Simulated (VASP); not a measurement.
# Gap, carriers and strain in KI (Pm-3m), part 4 of 6

The runs below take KI at its given cell and follow the band edges through several levels. The start is a computed cell from the Materials Project.

VASP 6.6.1, plane waves and PAW; the level of theory is named at each step.

So far, least gap on mesh and path (eV): step 3 (bands on a dense mesh, LDA) 3.00; step 5 (bands with spin-orbit coupling, LDA, spin-orbit coupling) 2.93.

**7. Dielectric tensor, Born charges and zone-centre modes (continued)**

Level of this step: LDA; plane waves and PAW (K_sv, I) (VASP).

Transverse limit, no LO-TO splitting. Modes at Γ, with each element's share of the kinetic energy:

```tsv
mode	frequency (cm⁻¹)	symmetry	IR	K %	I %
1	0.0	acoustic	2.7e-10	24	76
2	0.0	acoustic	2.7e-10	24	76
3	0.0	acoustic	2.7e-10	24	76
4	56.6	T1u	0.053	76	24
5	56.6	T1u	0.053	76	24
6	56.6	T1u	0.053	76	24
```

Displacements in mode 4 (56.6 cm⁻¹), the largest set to 1:
```
K1   0.00  0.00  1.00
I2   0.00  0.00 -0.31
```

**8. Bands on the mesh of the strain series**

The unstrained gap is taken on the mesh of the strained cells, so that mesh errors cancel.

The input, INCAR:

```
SYSTEM = KI
PREC = Accurate
ENCUT = 400
EDIFF = 1E-06
NELM = 100
ISMEAR = 0
SIGMA = 0.02
LREAL = .FALSE.
ALGO = Normal
GGA = CA
NBANDS = 20
LORBIT = 11
LWAVE = .FALSE.
LCHARG = .FALSE.
KPAR = 4
ISIF = 2
```

The input, POSCAR:

```
KI
1.0
    4.2911970000      0.0000000000      0.0000000000
    0.0000000000      4.2911970000      0.0000000000
    0.0000000000      0.0000000000      4.2911970000
K I
1 1
Direct
    0.0000000000      0.0000000000      0.0000000000
    0.5000000000      0.5000000000      0.5000000000
```

The input, KPOINTS:

```
Automatic mesh
0
Gamma
6 6 6
0 0 0
```

The input, KPOINTS_OPT:

```
Line mode
16
Line-mode
Reciprocal
  0.00000000   0.00000000   0.00000000 GAMMA
  0.00000000   0.50000000   0.00000000 X

  0.00000000   0.50000000   0.00000000 X
  0.50000000   0.50000000   0.00000000 M

  0.50000000   0.50000000   0.00000000 M
  0.00000000   0.00000000   0.00000000 GAMMA

  0.00000000   0.00000000   0.00000000 GAMMA
  0.50000000   0.50000000   0.50000000 R

  0.50000000   0.50000000   0.50000000 R
  0.00000000   0.50000000   0.00000000 X

  0.50000000   0.50000000   0.00000000 M
  0.50000000   0.50000000   0.50000000 R
```

PAW data sets: K_sv and I (LDA family, release 64).

On the command line:

```sh
mpirun -np 4 vasp_std
```

The program printed:

```text
[... set-up lines as in an earlier step ...]
 entering main loop
       N       E                     dE             d eps       ncg     rms          rms(c)
DAV:   1     0.793067952754E+02    0.79307E+02   -0.54197E+03   800   0.564E+02
DAV:   2    -0.185868620315E+01   -0.81165E+02   -0.76124E+02  1036   0.171E+02
DAV:   3    -0.600540030039E+01   -0.41467E+01   -0.41229E+01  1064   0.310E+01
DAV:   4    -0.616918703033E+01   -0.16379E+00   -0.16368E+00  1180   0.586E+00
DAV:   5    -0.617089437180E+01   -0.17073E-02   -0.17073E-02  1060   0.660E-01    0.285E+00
DAV:   6    -0.607705104041E+01    0.93843E-01   -0.36009E-02   900   0.138E+00    0.208E+00
DAV:   7    -0.605124090765E+01    0.25810E-01   -0.44447E-02  1028   0.117E+00    0.763E-01
DAV:   8    -0.605057020018E+01    0.67071E-03   -0.92902E-03   916   0.580E-01    0.195E-01
DAV:   9    -0.605055590823E+01    0.14292E-04   -0.35865E-04  1096   0.117E-01    0.650E-02
DAV:  10    -0.605052281245E+01    0.33096E-04   -0.97684E-05   972   0.558E-02    0.215E-02
DAV:  11    -0.605052448740E+01   -0.16749E-05   -0.96405E-06   932   0.139E-02    0.136E-02
DAV:  12    -0.605052488747E+01   -0.40007E-06   -0.19655E-06   964   0.583E-03
   1 F= -.60505249E+01 E0= -.60505249E+01  d E =-.333912E-18
 Start KPOINTS_OPT (optional k-point list driver)
k-point batch [1-20\96]
       N       E                     dE             ncg
DAV:   1    -0.121439764158E+04   -0.48491E+04      800
DAV:   2    -0.290916961369E+04   -0.16948E+04      996
DAV:   3    -0.299762364900E+04   -0.88454E+02     1076
DAV:   4    -0.300225080447E+04   -0.46272E+01     1192
DAV:   5    -0.300229420440E+04   -0.43400E-01     1040
DAV:   6    -0.300229527095E+04   -0.10665E-02     1160
DAV:   7    -0.300229527975E+04   -0.88037E-05     1060
DAV:   8    -0.300229527992E+04   -0.17091E-06      668
[...]
k-point batch [81-96\96]
       N       E                     dE             ncg
DAV:   1     0.487337484257E+02   -0.88698E+04      640
DAV:   2    -0.115573036744E+04   -0.12045E+04      872
DAV:   3    -0.121627663560E+04   -0.60546E+02      920
DAV:   4    -0.121803695371E+04   -0.17603E+01      916
DAV:   5    -0.121806302793E+04   -0.26074E-01      904
DAV:   6    -0.121806340240E+04   -0.37447E-03      916
DAV:   7    -0.121806340497E+04   -0.25671E-05      888
DAV:   8    -0.121806340501E+04   -0.45199E-07      692
```

Wall time 11 s (4 MPI ranks of Intel Xeon Platinum 8488C (Sapphire Rapids), shared host); peak memory 0.6 GiB; 40 s of CPU time.

OUTCAR, selected parts (step 8):

```text
   k-points           NKPTS =     20   k-points in BZ     NKDIM =     20   number of bands    NBANDS=     20

   NELECT =      16.0000    total number of electrons

 E-fermi :   0.7935

 k-point     1 :       0.0000    0.0000    0.0000
  band No.  band energies     occupation
    ...
      4     -12.0048      2.00000
      5     -10.5497      2.00000
      6       0.3069      2.00000
      7       0.3069      2.00000
      8       0.3069      2.00000
      9       3.6740      0.00000
     10       5.2232      0.00000
     11       5.2232      0.00000
     12       8.9221      0.00000
     13       8.9221      0.00000
    ...

  Total       -0.8351770     -0.8351770     -0.8351770     -0.0000000     -0.0000000      0.0000000
  in kB      -16.9337737    -16.9337737    -16.9337737     -0.0000000     -0.0000000      0.0000000
  external PRESSURE =     -16.9337737 kB  Pullay stress =       0.0000000 kB

  FREE ENERGIE OF THE ION-ELECTRON SYSTEM (eV)
  ---------------------------------------------------
  free  energy   TOTEN  =        -6.0505248875 eV

  energy  without entropy=       -6.0505248875  energy(sigma->0) =       -6.05052489

[... 9 parts as in an earlier step ...]

[... 8 further parts left out ...]
```

Numbers from this step:

```yaml
scf_cycles: 12
bands: 20
irreducible_k_points: 20
free_energy_toten: -6.051 eV
fermi_energy: 0.7935 eV
pressure: -1.693 GPa
least_gap_on_mesh_and_path: 2.997 eV
least_direct_gap_on_mesh_and_path: 3.367 eV
```

Electronic bands along the path, in eV, zero at the valence-band top; v1 is the highest filled band, c1 the lowest empty one:

```tsv
point	v3	v2	v1	c1	c2	c3	c4
Γ	-0.37	-0.37	-0.37	3.00	4.55	4.55	8.24
0.53 of the way	-1.65	-0.33	-0.33	4.17	5.04	6.01	8.10
X	-2.36	-0.30	-0.30	5.22	5.92	6.77	6.93
0.47 of the way	-2.11	-1.05	-0.17	4.84	5.53	6.93	7.23
M	-1.75	-1.75	0.00	3.65	5.48	6.63	6.63
0.47 of the way	-1.56	-1.26	-0.23	4.83	5.24	6.68	7.21
Γ	-0.37	-0.37	-0.37	3.00	4.55	4.55	8.24
0.53 of the way	-1.35	-1.21	-1.21	5.49	5.90	5.90	6.77
R	-1.70	-1.70	-1.70	5.41	5.41	5.41	8.67
0.53 of the way	-1.95	-1.02	-0.93	5.03	5.54	6.47	6.93
X	-2.36	-0.30	-0.30	5.22	5.92	6.77	6.93
jump to M	-1.75	-1.75	0.00	3.65	5.48	6.63	6.63
0.53 of the way	-1.72	-1.72	-1.06	4.43	5.85	5.85	7.37
R	-1.70	-1.70	-1.70	5.41	5.41	5.41	8.67
```

Of the projections kept (K, I), the largest for each band there; the rest of the weight can lie on other orbitals:

```tsv
point	v3	v2	v1	c1	c2	c3	c4
Γ	I 0.98	I 0.98	I 0.98	I 0.60	K 0.76	K 0.76	K 0.91
X	I 0.96	I 0.99	I 0.99	I 0.58	K 1.00	I 0.61	I 1.00
M	I 0.95	I 0.95	I 1.00	K 0.73	K 0.64	K 0.82	K 0.82
Γ	I 0.98	I 0.98	I 0.98	I 0.60	K 0.76	K 0.76	K 0.91
R	I 0.98	I 0.98	I 0.98	K 0.58	K 0.58	K 0.58	K 0.76
X	I 0.96	I 0.99	I 0.99	I 0.58	K 1.00	I 0.61	I 1.00
```

The value for the least gap on mesh and path stays at 3.00 eV, as in step 3 (changed since: k-mesh 6×6×6 and points per path segment 16).

**9. Strained cell, atoms relaxed, strain hydrostatic -0.5 %**

Strain can move atoms inside the cell where symmetry leaves them free, so a relaxation comes before the gap is read.

Changes to INCAR since step 8:

```diff
@@ -10,3 +10,3 @@
 GGA = CA
-NBANDS = 20
+NBANDS = 14
 LORBIT = 11
@@ -15,2 +15,5 @@
 KPAR = 4
+IBRION = 2
+NSW = 30
 ISIF = 2
+EDIFFG = -0.003
```

The input, POSCAR:

```
KI
1.0
    4.2697410150      0.0000000000      0.0000000000
    0.0000000000      4.2697410150      0.0000000000
    0.0000000000      0.0000000000      4.2697410150
K I
1 1
Direct
    0.0000000000      0.0000000000      0.0000000000
    0.5000000000      0.5000000000      0.5000000000
```

KPOINTS is that of step 8.

On the command line:

```sh
mpirun -np 4 vasp_std
```

The program printed:

```text
[... set-up lines as in an earlier step ...]
 entering main loop
       N       E                     dE             d eps       ncg     rms          rms(c)
DAV:   1     0.786569571033E+02    0.78657E+02   -0.57260E+03   560   0.808E+02
DAV:   2    -0.147663473947E+01   -0.80134E+02   -0.75577E+02   732   0.219E+02
DAV:   3    -0.598669228720E+01   -0.45101E+01   -0.44902E+01   784   0.435E+01
DAV:   4    -0.617768443241E+01   -0.19099E+00   -0.19093E+00   882   0.913E+00
DAV:   5    -0.617969852878E+01   -0.20141E-02   -0.20141E-02   778   0.979E-01    0.293E+00
DAV:   6    -0.608789703107E+01    0.91801E-01   -0.61892E-02   686   0.200E+00    0.211E+00
DAV:   7    -0.606268112541E+01    0.25216E-01   -0.71836E-02   706   0.172E+00    0.802E-01
DAV:   8    -0.606231601174E+01    0.36511E-03   -0.13912E-02   672   0.927E-01    0.222E-01
DAV:   9    -0.606220689210E+01    0.10912E-03   -0.59356E-04   784   0.175E-01    0.835E-02
DAV:  10    -0.606221535204E+01   -0.84599E-05   -0.10304E-04   788   0.689E-02    0.416E-02
DAV:  11    -0.606221105722E+01    0.42948E-05   -0.11551E-05   740   0.191E-02    0.972E-03
DAV:  12    -0.606221115965E+01   -0.10243E-06   -0.74036E-07   512   0.514E-03
   1 F= -.60622112E+01 E0= -.60622112E+01  d E =-.606221E+01
 curvature:   0.00 expect dE= 0.000E+00 dE for cont linesearch  0.000E+00
 trial: gam= 0.00000 g(F)=  0.000E+00 g(S)=  0.000E+00 ort = 0.000E+00 (trialstep = 0.100E+01)
 search vector abs. value=  0.100E-09
 reached required accuracy - stopping structural energy minimisation
```

Run time: 2.8 s. Hardware: 4 MPI ranks; peak memory 0.54 GiB; 9.2 s of CPU time.

From OUTCAR (step 9):

```text
   ENCUT  =  400.0 eV  29.40 Ry    5.42 a.u.   6.96  6.96  6.96*2*pi/ulx,y,z

   NELECT =      16.0000    total number of electrons

 E-fermi :   0.9128

 k-point     1 :       0.0000    0.0000    0.0000
  band No.  band energies     occupation
    ...
      4     -11.8928      2.00000
      5     -10.4894      2.00000
      6       0.3987      2.00000
      7       0.3987      2.00000
      8       0.3987      2.00000
      9       3.8113      0.00000
     10       5.2925      0.00000
     11       5.2925      0.00000
     12       9.0394      0.00000
     13       9.0394      0.00000
    ...

  Total       -0.7414037     -0.7414037     -0.7414037      0.0000000     -0.0000000      0.0000000
  in kB      -15.2602172    -15.2602172    -15.2602172      0.0000000     -0.0000000      0.0000000
  external PRESSURE =     -15.2602172 kB  Pullay stress =       0.0000000 kB

 POSITION                                       TOTAL-FORCE (eV/Angst)
 -----------------------------------------------------------------------------------
      0.00000      0.00000      0.00000         0.000000      0.000000      0.000000
      2.13487      2.13487      2.13487         0.000000      0.000000      0.000000
 -----------------------------------------------------------------------------------
    total drift:                               -0.000000      0.000000      0.000000

  FREE ENERGIE OF THE ION-ELECTRON SYSTEM (eV)
  ---------------------------------------------------
  free  energy   TOTEN  =        -6.0622111596 eV

  energy  without entropy=       -6.0622111596  energy(sigma->0) =       -6.06221116

[... 6 parts as in an earlier step ...]

[... 11 further parts left out ...]
```

CONTCAR:

```
KI
   1.00000000000000
     4.2697410150000001    0.0000000000000000    0.0000000000000000
     0.0000000000000000    4.2697410150000001    0.0000000000000000
     0.0000000000000000    0.0000000000000000    4.2697410150000001
  K               I
     1     1
Direct
     0.0000000000000000    0.0000000000000000    0.0000000000000000
     0.5000000000000000    0.5000000000000000    0.5000000000000000
```

The forces vanish from the start, and no atom moves.

This step gave:

| Quantity | Value |
| --- | --- |
| bands | 14 |
| free energy (TOTEN) | -6.062 eV |
| Fermi energy | 0.9128 eV |
| pressure | -1.526 GPa |
| gap on the k-mesh | 3.034 eV |
| least direct gap on the k-mesh | 3.413 eV |

**10. Bands of the strained cell, strain hydrostatic -0.5 %**

The gap is read at the strained, relaxed geometry.

Changes to INCAR since step 9:

```diff
@@ -10,3 +10,3 @@
 GGA = CA
-NBANDS = 14
+NBANDS = 20
 LORBIT = 11
@@ -15,5 +15,2 @@
 KPAR = 4
-IBRION = 2
-NSW = 30
 ISIF = 2
-EDIFFG = -0.003
```

POSCAR is that of step 9.

KPOINTS is that of step 9.

KPOINTS_OPT is that of step 8.

On the command line:

```sh
mpirun -np 4 vasp_std
```

The program printed:

```text
[... set-up lines as in an earlier step ...]
 entering main loop
       N       E                     dE             d eps       ncg     rms          rms(c)
DAV:   1     0.782526888220E+02    0.78253E+02   -0.54542E+03   800   0.567E+02
DAV:   2    -0.190543195710E+01   -0.80158E+02   -0.75813E+02   972   0.171E+02
DAV:   3    -0.597463976760E+01   -0.40692E+01   -0.40436E+01  1100   0.309E+01
DAV:   4    -0.617788580562E+01   -0.20325E+00   -0.20312E+00  1136   0.642E+00
DAV:   5    -0.617973528117E+01   -0.18495E-02   -0.18494E-02  1092   0.684E-01    0.293E+00
DAV:   6    -0.608802826833E+01    0.91707E-01   -0.34981E-02   916   0.139E+00    0.214E+00
DAV:   7    -0.606288627558E+01    0.25142E-01   -0.43892E-02  1012   0.119E+00    0.765E-01
DAV:   8    -0.606224753320E+01    0.63874E-03   -0.93437E-03   936   0.587E-01    0.196E-01
DAV:   9    -0.606223418099E+01    0.13352E-04   -0.34150E-04  1132   0.113E-01    0.645E-02
DAV:  10    -0.606220936351E+01    0.24817E-04   -0.80680E-05   972   0.514E-02    0.208E-02
DAV:  11    -0.606221106871E+01   -0.17052E-05   -0.86006E-06   920   0.137E-02    0.138E-02
DAV:  12    -0.606221150428E+01   -0.43557E-06   -0.17940E-06   952   0.546E-03
   1 F= -.60622115E+01 E0= -.60622115E+01  d E =-.536219E-42
 Start KPOINTS_OPT (optional k-point list driver)
k-point batch [1-20\96]
       N       E                     dE             ncg
DAV:   1    -0.122827902476E+04   -0.53141E+04      800
DAV:   2    -0.288108787286E+04   -0.16528E+04     1000
DAV:   3    -0.296849591740E+04   -0.87408E+02     1060
DAV:   4    -0.297201288098E+04   -0.35170E+01     1168
DAV:   5    -0.297205370583E+04   -0.40825E-01     1036
DAV:   6    -0.297205452287E+04   -0.81704E-03     1140
DAV:   7    -0.297205453024E+04   -0.73695E-05     1060
DAV:   8    -0.297205453038E+04   -0.13482E-06      684
[...]
k-point batch [81-96\96]
       N       E                     dE             ncg
DAV:   1     0.894477475783E+02   -0.89076E+04      640
DAV:   2    -0.111589176086E+04   -0.12053E+04      892
DAV:   3    -0.117607442211E+04   -0.60183E+02      876
DAV:   4    -0.117826071331E+04   -0.21863E+01      960
DAV:   5    -0.117827669850E+04   -0.15985E-01      852
DAV:   6    -0.117827716141E+04   -0.46291E-03      980
DAV:   7    -0.117827716372E+04   -0.23188E-05      828
DAV:   8    -0.117827716377E+04   -0.42432E-07      652
```

Run time: 8.8 s. Hardware: 4 MPI ranks; peak memory 0.64 GiB; 33 s of CPU time.

Parts of OUTCAR (step 10):

```text
   NELECT =      16.0000    total number of electrons

 E-fermi :   0.9660

 k-point     1 :       0.0000    0.0000    0.0000
  band No.  band energies     occupation
    ...
      4     -11.8932      2.00000
      5     -10.4890      2.00000
      6       0.3989      2.00000
      7       0.3989      2.00000
      8       0.3989      2.00000
      9       3.8115      0.00000
     10       5.2925      0.00000
     11       5.2925      0.00000
     12       9.0392      0.00000
     13       9.0392      0.00000
    ...

  Total       -0.7457596     -0.7457596     -0.7457596     -0.0000000     -0.0000000     -0.0000000
  in kB      -15.3498744    -15.3498744    -15.3498744     -0.0000000     -0.0000000     -0.0000000
  external PRESSURE =     -15.3498744 kB  Pullay stress =       0.0000000 kB

  FREE ENERGIE OF THE ION-ELECTRON SYSTEM (eV)
  ---------------------------------------------------
  free  energy   TOTEN  =        -6.0622115043 eV

  energy  without entropy=       -6.0622115043  energy(sigma->0) =       -6.06221150

[... 9 parts as in an earlier step ...]

[... 9 further parts left out ...]
```

This step gave:

```
bands                             : 20
Fermi energy                      : 0.966 eV
pressure                          : -1.535 GPa
least gap on mesh and path        : 3.034 eV
least direct gap on mesh and path : 3.413 eV
```

The electronic bands at the labelled points (eV, zero at the valence-band top; v1 is the highest filled band, c1 the lowest empty one):

```tsv
point	v3	v2	v1	c1	c2	c3	c4
Γ	-0.38	-0.38	-0.38	3.03	4.51	4.51	8.26
0.53 of the way	-1.69	-0.34	-0.34	4.21	5.02	6.03	8.12
X	-2.42	-0.31	-0.31	5.26	5.90	6.85	6.92
0.53 of the way	-2.09	-1.22	-0.15	4.59	5.56	7.09	7.16
M	-1.79	-1.79	0.00	3.64	5.49	6.62	6.62
0.47 of the way	-1.59	-1.29	-0.24	4.87	5.23	6.69	7.21
Γ	-0.38	-0.38	-0.38	3.03	4.51	4.51	8.26
0.47 of the way	-1.33	-1.11	-1.11	5.48	5.94	5.94	6.91
R	-1.74	-1.74	-1.74	5.42	5.42	5.42	8.72
0.53 of the way	-1.99	-1.05	-0.95	5.04	5.54	6.47	6.98
X	-2.42	-0.31	-0.31	5.26	5.90	6.85	6.92
jump to M	-1.79	-1.79	0.00	3.64	5.49	6.62	6.62
0.47 of the way	-1.77	-1.77	-0.92	4.26	5.97	5.97	7.08
R	-1.74	-1.74	-1.74	5.42	5.42	5.42	8.72
```

Of the projections kept (K, I), the largest for each band there; the rest of the weight can lie on other orbitals:

```tsv
point	v3	v2	v1	c1	c2	c3	c4
Γ	I 0.98	I 0.98	I 0.98	I 0.60	K 0.75	K 0.75	K 0.91
X	I 0.96	I 0.99	I 0.99	I 0.58	K 1.00	I 0.60	I 1.00
M	I 0.95	I 0.95	I 1.00	K 0.73	K 0.63	K 0.82	K 0.82
Γ	I 0.98	I 0.98	I 0.98	I 0.60	K 0.75	K 0.75	K 0.91
R	I 0.98	I 0.98	I 0.98	K 0.58	K 0.58	K 0.58	K 0.76
X	I 0.96	I 0.99	I 0.99	I 0.58	K 1.00	I 0.60	I 1.00
```

For the least gap on mesh and path, step 8 gave 3.00 eV; this run, with strain hydrostatic -0.5 %, gives 3.03 eV.

**11. Strained cell, atoms relaxed, strain hydrostatic 0.5 %**

Changes to INCAR since step 10:

```diff
@@ -10,3 +10,3 @@
 GGA = CA
-NBANDS = 20
+NBANDS = 14
 LORBIT = 11
@@ -15,2 +15,5 @@
 KPAR = 4
+IBRION = 2
+NSW = 30
 ISIF = 2
+EDIFFG = -0.003
```

The input, POSCAR:

```
KI
1.0
    4.3126529850      0.0000000000      0.0000000000
    0.0000000000      4.3126529850      0.0000000000
    0.0000000000      0.0000000000      4.3126529850
K I
1 1
Direct
    0.0000000000      0.0000000000      0.0000000000
    0.5000000000      0.5000000000      0.5000000000
```

KPOINTS is that of step 10.

On the command line:

```sh
mpirun -np 4 vasp_std
```

The program printed:

```text
[... set-up lines as in an earlier step ...]
 entering main loop
       N       E                     dE             d eps       ncg     rms          rms(c)
DAV:   1     0.760349591971E+02    0.76035E+02   -0.55299E+03   560   0.792E+02
DAV:   2    -0.165913222100E+01   -0.77694E+02   -0.73036E+02   704   0.216E+02
DAV:   3    -0.596311189700E+01   -0.43040E+01   -0.42874E+01   774   0.424E+01
DAV:   4    -0.615922660841E+01   -0.19611E+00   -0.19607E+00   892   0.896E+00
[...]
DAV:  10    -0.603761230380E+01    0.50432E-05   -0.13241E-04   760   0.777E-02    0.338E-02
DAV:  11    -0.603760804476E+01    0.42590E-05   -0.14986E-05   716   0.205E-02    0.123E-02
DAV:  12    -0.603760817380E+01   -0.12904E-06   -0.83045E-07   540   0.552E-03
   1 F= -.60376082E+01 E0= -.60376082E+01  d E =-.603761E+01
[...]
reached required accuracy - stopping structural energy minimisation
```

It took 2.8 s on 4 MPI ranks; peak memory 0.53 GiB; 8.5 s of CPU time.

Parts of OUTCAR (step 11):

```text
  Total       -0.9142188     -0.9142188     -0.9142188     -0.0000000     -0.0000000     -0.0000000
  in kB      -18.2611109    -18.2611109    -18.2611109     -0.0000000     -0.0000000     -0.0000000
  external PRESSURE =     -18.2611109 kB  Pullay stress =       0.0000000 kB

 POSITION                                       TOTAL-FORCE (eV/Angst)
 -----------------------------------------------------------------------------------
      0.00000      0.00000      0.00000         0.000000      0.000000      0.000000
      2.15633      2.15633      2.15633         0.000000      0.000000      0.000000
 -----------------------------------------------------------------------------------
    total drift:                               -0.000000      0.000000      0.000000

  FREE ENERGIE OF THE ION-ELECTRON SYSTEM (eV)
  ---------------------------------------------------
  free  energy   TOTEN  =        -6.0376081738 eV

  energy  without entropy=       -6.0376081738  energy(sigma->0) =       -6.03760817

[... 2 parts as in an earlier step ...]

[... 2 further parts left out ...]
[key lines of the parts left out:]
E-fermi :   0.7389
```

The forces vanish from the start, and no atom moves.

(Part 4 of 6 ends here.)

[Lines on the potential files, build, host, timing and source positions are cut from VASP's logs without a mark.]

[Logs are printed without paths, hosts, clocks, repeated set-up lines and the standing remarks that a program may print on its own settings, such as how far it seeks lower states.]

[Hosts, paths, dates, database ids (printed as entryN), source tags and the programs' standing remarks are cut or masked in the printed files.]

[In band tables of VASP the shares of atoms and orbitals are scaled to a sum of 1 inside the atoms' spheres.]

[Gaps and slopes under strain along one axis are those of the sampled path and mesh points; where strain splits equal valleys, another of them can be the edge.]
